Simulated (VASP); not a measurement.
# BaZn (Pm-3m) in VASP: single point with PBEsol

Aim: the single point of BaZn with PBEsol.

Program: VASP 6.6.1. These are calculated values, not measurements. Logs are shortened: lines on timing, memory, paths and dates and some standing lists are left out, and cuts for length are marked.

**1. Starting point**

Symmetry: Pm-3m, No. 221, cubic system. Conventional cell: a = 4.079 Å, b = 4.079 Å, c = 4.079 Å, α = 90.00°, β = 90.00°, γ = 90.00°. Around Ba (site symmetry m-3m) lie 8 Zn at 3.53 Å. Zn (site symmetry m-3m) is surrounded by 8 Ba at 3.53 Å.

The cell comes from a database or a generator and needn't be the stable form of this composition.

**2. Single point, PBEsol, collinear spin, zero start**

The input, INCAR:

```
SYSTEM = BaZn
ALGO     = Normal         ! electronic algorithm
EDIFF    = 1E-7           ! SCF threshold, eV
ENCUT    = 520            ! plane-wave cutoff, eV
GGA      = PS             ! functional
ISIF     = 2              ! what is computed and relaxed
ISMEAR   = -1             ! smearing method
ISPIN    = 2              ! spin polarisation
LASPH    = .True.         ! aspherical terms in the spheres
LCHARG   = .True.         ! write CHGCAR
LELF     = .True.         ! ELF
LORBIT   = 11             ! projections on sites
LREAL    = .False.        ! projectors in reciprocal space
LVHAR    = .True.       
LWAVE    = .False.        ! write WAVECAR
MAGMOM   = 0 0            ! initial moments
NBANDS   = 22             ! bands
NELM     = 150            ! most SCF steps
PREC     = Accurate       ! precision mode
SIGMA    = 0.1            ! smearing width, eV
```

The input, KPOINTS:

```
k-points
0
Gamma
  5 5 5
  0 0 0
```

The input, POSCAR:

```
BaZn
1.0
    4.0785133400      0.0000000000      0.0000000000
    0.0000000000      4.0785133400      0.0000000000
    0.0000000000      0.0000000000      4.0785133400
Ba Zn
1 1
Direct
    0.0000000000      0.0000000000      0.0000000000
    0.5000000000      0.5000000000      0.5000000000
```

Potentials or basis: VASP PAW PBE potentials, release 64 (Ba_sv, Zn).

The run is started by

```console
> cat potpaw_PBE.64/Ba_sv/POTCAR potpaw_PBE.64/Zn/POTCAR > POTCAR
> mpirun -np 1 vasp_std > vasp.out
```

OUTCAR:

```text
SYSTEM = BaZn
   EDIFF = 1E-7
   ENCUT = 520
   GGA = PS
   ISIF = 2
   ISMEAR = -1
   ISPIN = 2
   LASPH = .True.
   LORBIT = 11
   LREAL = .False.
   NELM = 150
   PREC = Accurate

 ion  position               nearest neighbor table
   1  0.000  0.000  0.000-   2 3.53   2 3.53   2 3.53   2 3.53   2 3.53   2 3.53   2 3.53   2 3.53

   2  0.500  0.500  0.500-   1 3.53   1 3.53   1 3.53   1 3.53   1 3.53   1 3.53   1 3.53   1 3.53

  LATTYP: Found a simple cubic cell.
 ALAT       =     4.0785133400

  Lattice vectors:

 A1 = (   4.0785133400,   0.0000000000,   0.0000000000)
 A2 = (   0.0000000000,   4.0785133400,   0.0000000000)
 A3 = (   0.0000000000,   0.0000000000,   4.0785133400)

Analysis of symmetry for initial positions (statically):
=====================================================================
 Subroutine PRICEL returns:
 Original cell was already a primitive cell.

 Routine SETGRP: Setting up the symmetry group for a
 simple cubic supercell.

 Subroutine GETGRP returns: Found 48 space group operations
 (whereof 48 operations were pure point group operations)
 out of a pool of 48 trial point group operations.

The static configuration has the point symmetry O_h .

Analysis of symmetry for dynamics (positions and initial velocities):
=====================================================================
 Subroutine PRICEL returns:
 Original cell was already a primitive cell.

 Routine SETGRP: Setting up the symmetry group for a
 simple cubic supercell.

 Subroutine GETGRP returns: Found 48 space group operations
 (whereof 48 operations were pure point group operations)
 out of a pool of 48 trial point group operations.

The dynamic configuration has the point symmetry O_h .

Analysis of structural, dynamic, and magnetic symmetry:
=====================================================================
 Subroutine PRICEL returns:
 Original cell was already a primitive cell.

 Routine SETGRP: Setting up the symmetry group for a
 simple cubic supercell.

 Subroutine GETGRP returns: Found 48 space group operations
 (whereof 48 operations were pure point group operations)
 out of a pool of 48 trial point group operations.

The overall configuration has the point symmetry O_h .

 Subroutine INISYM returns: Found 48 space group operations
 (whereof 48 operations are pure point group operations),
 and found     1 'primitive' translations

----------------------------------------------------------------------------------------

                                     Primitive cell

  volume of cell :      67.8431

  direct lattice vectors                    reciprocal lattice vectors
     4.078513340  0.000000000  0.000000000     0.245187380  0.000000000  0.000000000
     0.000000000  4.078513340  0.000000000     0.000000000  0.245187380  0.000000000
     0.000000000  0.000000000  4.078513340     0.000000000  0.000000000  0.245187380

  length of vectors
     4.078513340  4.078513340  4.078513340     0.245187380  0.245187380  0.245187380

  position of ions in fractional coordinates (direct lattice)
     0.000000000  0.000000000  0.000000000
     0.500000000  0.500000000  0.500000000

  ion indices of the primitive-cell ions
   primitive index   ion index
                 1           1
                 2           2

----------------------------------------------------------------------------------------

 KPOINTS: k-points

Automatic generation of k-mesh.
 Grid dimensions read from file:
 generate k-points for:    5    5    5

 Generating k-lattice:

  Cartesian coordinates                     Fractional coordinates (reciprocal lattice)
     0.049037476  0.000000000  0.000000000     0.200000000  0.000000000  0.000000000
     0.000000000  0.049037476  0.000000000     0.000000000  0.200000000  0.000000000
     0.000000000  0.000000000  0.049037476     0.000000000  0.000000000  0.200000000

  Length of vectors
     0.049037476  0.049037476  0.049037476

  Shift w.r.t. Gamma in fractional coordinates (k-lattice)
     0.000000000  0.000000000  0.000000000

 Subroutine IBZKPT returns following result:
 ===========================================

 Found     10 irreducible k-points:

 Following reciprocal coordinates:
            Coordinates               Weight
  0.000000  0.000000  0.000000      1.000000
  0.200000  0.000000  0.000000      6.000000
  0.400000  0.000000  0.000000      6.000000
  0.200000  0.200000  0.000000     12.000000
  0.400000  0.200000  0.000000     24.000000
  0.400000  0.400000  0.000000     12.000000
  0.200000  0.200000  0.200000      8.000000
  0.400000  0.200000  0.200000     24.000000
  0.400000  0.400000  0.200000     24.000000
  0.400000  0.400000  0.400000      8.000000
   k-points           NKPTS =     10   k-points in BZ     NKDIM =     10   number of bands    NBANDS=     22
   number of dos      NEDOS =    301   number of ions     NIONS =      2
   total plane-waves  NPLWV =  27000
   dimension x,y,z NGX =    30 NGY =   30 NGZ =   30
   dimension x,y,z NGXF=    60 NGYF=   60 NGZF=   60
   ions per type =               1   1
   NGX,Y,Z   is equivalent  to a cutoff of  12.23, 12.23, 12.23 a.u.
   NGXF,Y,Z  is equivalent  to a cutoff of  24.46, 24.46, 24.46 a.u.
 SYSTEM =  BaZn
   PREC   = accura    normal or accurate (medium, high low for compatibility)
   ISTART =      0    job   : 0-new  1-cont  2-samecut
   ICHARG =      2    charge: 1-file 2-atom 10-const
   ISPIN  =      2    spin polarized calculation?
   LNONCOLLINEAR =      F non collinear calculations
   LSORBIT =      F    spin-orbit coupling
   LASPH  =      T    aspherical Exc in radial PAW
   ENCUT  =  520.0 eV  38.22 Ry    6.18 a.u.   7.58  7.58  7.58*2*pi/ulx,y,z
   NELM   =    150;   NELMIN=  2; NELMDL= -5     # of ELM steps
   EDIFF  = 0.1E-06   stopping-criterion for ELM
   LREAL  =      F    real-space projection
   EDIFFG = 0.1E-05   stopping-criterion for IOM
   NSW    =      0    number of steps for IOM
   IBRION =     -1    ionic relax: 0-MD 1-quasi-New 2-CG
   NFREE  =      0    steps in history (QN), initial steepest desc. (CG)
   ISIF   =      2    stress and relaxation
   ISYM   =      2    0-nonsym 1-usesym 2-fastsym
   POTIM  = 0.5000    time-step for ionic-motion
   TEBEG  =    0.0;   TEEND  =   0.0 temperature during run
   PSTRESS=    0.0 pullay stress
   NELECT =      22.0000    total number of electrons
   NUPDOWN=      -1.0000    fix difference up-down
   EMIN   =  10.00;   EMAX   =-10.00  energy-range for DOS
   EFERMI =   0.00;   METHOD = LEGACY
   ISMEAR =    -1;   SIGMA  =   0.10  broadening in eV -4-tet -1-fermi 0-gaus
   EFERMI_NEDOS =   21; number of points for ismear=-14 and -15
   IALGO  =     38    algorithm
   IMIX   =      4    mixing-type and parameters
     AMIX     =   0.40;   BMIX     =  1.00
     AMIX_MAG =   1.60;   BMIX_MAG =  1.00
  volume/ion in A,a.u.               =      33.92       228.91
  Fermi-wavevector in a.u.,A,eV,Ry     =   1.124727  2.125426 17.211521  1.265011
  Thomas-Fermi vector in A             =   2.261400
   LORBIT       =     11    0 simple, 1 ext, 2 COOP (PROOUT), +10 PAW based schemes
   GGA     = PS    functional components
   LHFCALC =     F    Hartree Fock is set to
   AEXX    =    0.0000 exact exchange contribution
   IVDW    =     0    specifies the selected vdW correction
   LEPSILON=     F    determine dielectric tensor
   LRPA    =     F    only Hartree local field effects (RPA)
 spin polarized calculation
  energy-cutoff  :      520.00
  volume of cell :       67.84
 maximum number of plane-waves:      1845
 NGX is ok and might be reduce to    30
   NGX = 15   NGY = 15   NGZ = 15

 number of electron      21.9999997 magnetization      -0.0000051

 number of electron      21.9999997 magnetization       0.0000004

 Free energy of the ion-electron system (eV)
  ---------------------------------------------------
  ext. energy  EPLUGINS =         0.00000000
  ---------------------------------------------------
  free energy    TOTEN  =        -3.96410543 eV

  energy without entropy =       -3.90460075  energy(sigma->0) =       -3.93435309

 E-fermi :   2.0769     XC(G=0):  -9.0111

 val. band max:        1.9889985435   @ k =   0.4000   0.4000   0.2000
 cond. band min:       2.2342738028   @ k =   0.2000   0.2000   0.0000
 fundamental gap:      0.2452752593
 Fermi energy:         2.0768741230

 spin component 1

 k-point     1 :       0.0000    0.0000    0.0000
  band No.  band energies     occupation
      1     -26.2304      1.00000
      2     -11.1886      1.00000
      3     -11.1886      1.00000
      4     -11.1886      1.00000
      5      -4.9628      1.00000
      6      -4.9628      1.00000
[... 14 lines left out ...]
     21      12.2091      0.00000
     22      13.1673      0.00000
[... 201 lines left out ...]
 k-point    10 :       0.4000    0.4000    0.4000
  band No.  band energies     occupation
      1     -26.1131      1.00000
      2     -11.5948      1.00000
      3     -11.5849      1.00000
      4     -11.5849      1.00000
      5      -4.9178      1.00000
      6      -4.9000      1.00000
[... 14 lines left out ...]
     21      11.5342      0.00000
     22      13.6574      0.00000
 Fermi energy:         2.0768741230

 spin component 2

 k-point     1 :       0.0000    0.0000    0.0000
  band No.  band energies     occupation
      1     -26.2304      1.00000
      2     -11.1886      1.00000
      3     -11.1886      1.00000
      4     -11.1886      1.00000
      5      -4.9628      1.00000
      6      -4.9628      1.00000
[... 14 lines left out ...]
     21      12.2091      0.00000
     22      13.1673      0.00000
[... 202 lines left out ...]
  band No.  band energies     occupation
      1     -26.1131      1.00000
      2     -11.5948      1.00000
      3     -11.5849      1.00000
      4     -11.5849      1.00000
      5      -4.9178      1.00000
      6      -4.9000      1.00000
[... 14 lines left out ...]
     21      11.5342      0.00000
     22      13.6574      0.00000

------------------------ aborting loop because EDIFF is reached ----------------------------------------

  FORCE on cell =-STRESS in cart. coord.  units (eV):
  Direction    XX          YY          ZZ          XY          YZ          ZX
  --------------------------------------------------------------------------------------
  -------------------------------------------------------------------------------------
  Total       -0.3626154     -0.3626154     -0.3626154      0.0000000     -0.0000000      0.0000000
  in kB       -8.5634967     -8.5634967     -8.5634967      0.0000000     -0.0000000      0.0000000
  external PRESSURE =      -8.5634967 kB  Pullay stress =       0.0000000 kB

 VOLUME and BASIS-vectors are now :
 -----------------------------------------------------------------------------
  energy-cutoff  :      520.00
  volume of cell :       67.84
      direct lattice vectors                 reciprocal lattice vectors
     4.078513340  0.000000000  0.000000000     0.245187380  0.000000000  0.000000000
     0.000000000  4.078513340  0.000000000     0.000000000  0.245187380  0.000000000
     0.000000000  0.000000000  4.078513340     0.000000000  0.000000000  0.245187380

 POSITION                                       TOTAL-FORCE (eV/Angst)
 -----------------------------------------------------------------------------------
      0.00000      0.00000      0.00000         0.000000      0.000000      0.000000
      2.03926      2.03926      2.03926         0.000000      0.000000      0.000000
 -----------------------------------------------------------------------------------
    total drift:                                0.000000      0.000000      0.000000

  FREE ENERGIE OF THE ION-ELECTRON SYSTEM (eV)
  ---------------------------------------------------
  free  energy   TOTEN  =        -3.9641054306 eV

  energy  without entropy=       -3.9046007475  energy(sigma->0) =       -3.93435309

 total charge

# of ion       s       p       d       tot
------------------------------------------
    1        2.044   5.548   0.344   7.936
    2        0.716   0.250   9.702  10.668
--------------------------------------------------
tot          2.760   5.798  10.046  18.604

 magnetization (x)

# of ion       s       p       d       tot
------------------------------------------
    1       -0.000   0.000   0.000  -0.000
    2       -0.000   0.000  -0.000  -0.000
--------------------------------------------------
tot         -0.000   0.000   0.000  -0.000
```

Wall time 19 s (1 thread of Intel Xeon Platinum 8488C (Sapphire Rapids), shared host); peak memory 0.19 GiB.

Results:

```
Free energy                                           : -3.9641 eV
Pressure                                              : -0.9 GPa
Band gap on the k mesh                                : none (metal or under the smearing width)
Net moment                                            : 0.00 μB per cell
Valence electrons inside the program's atomic spheres : Ba 7.94; Zn 10.67
```

Caveat: the PAW data sets were made with another functional, which shifts forces and pressure a little.
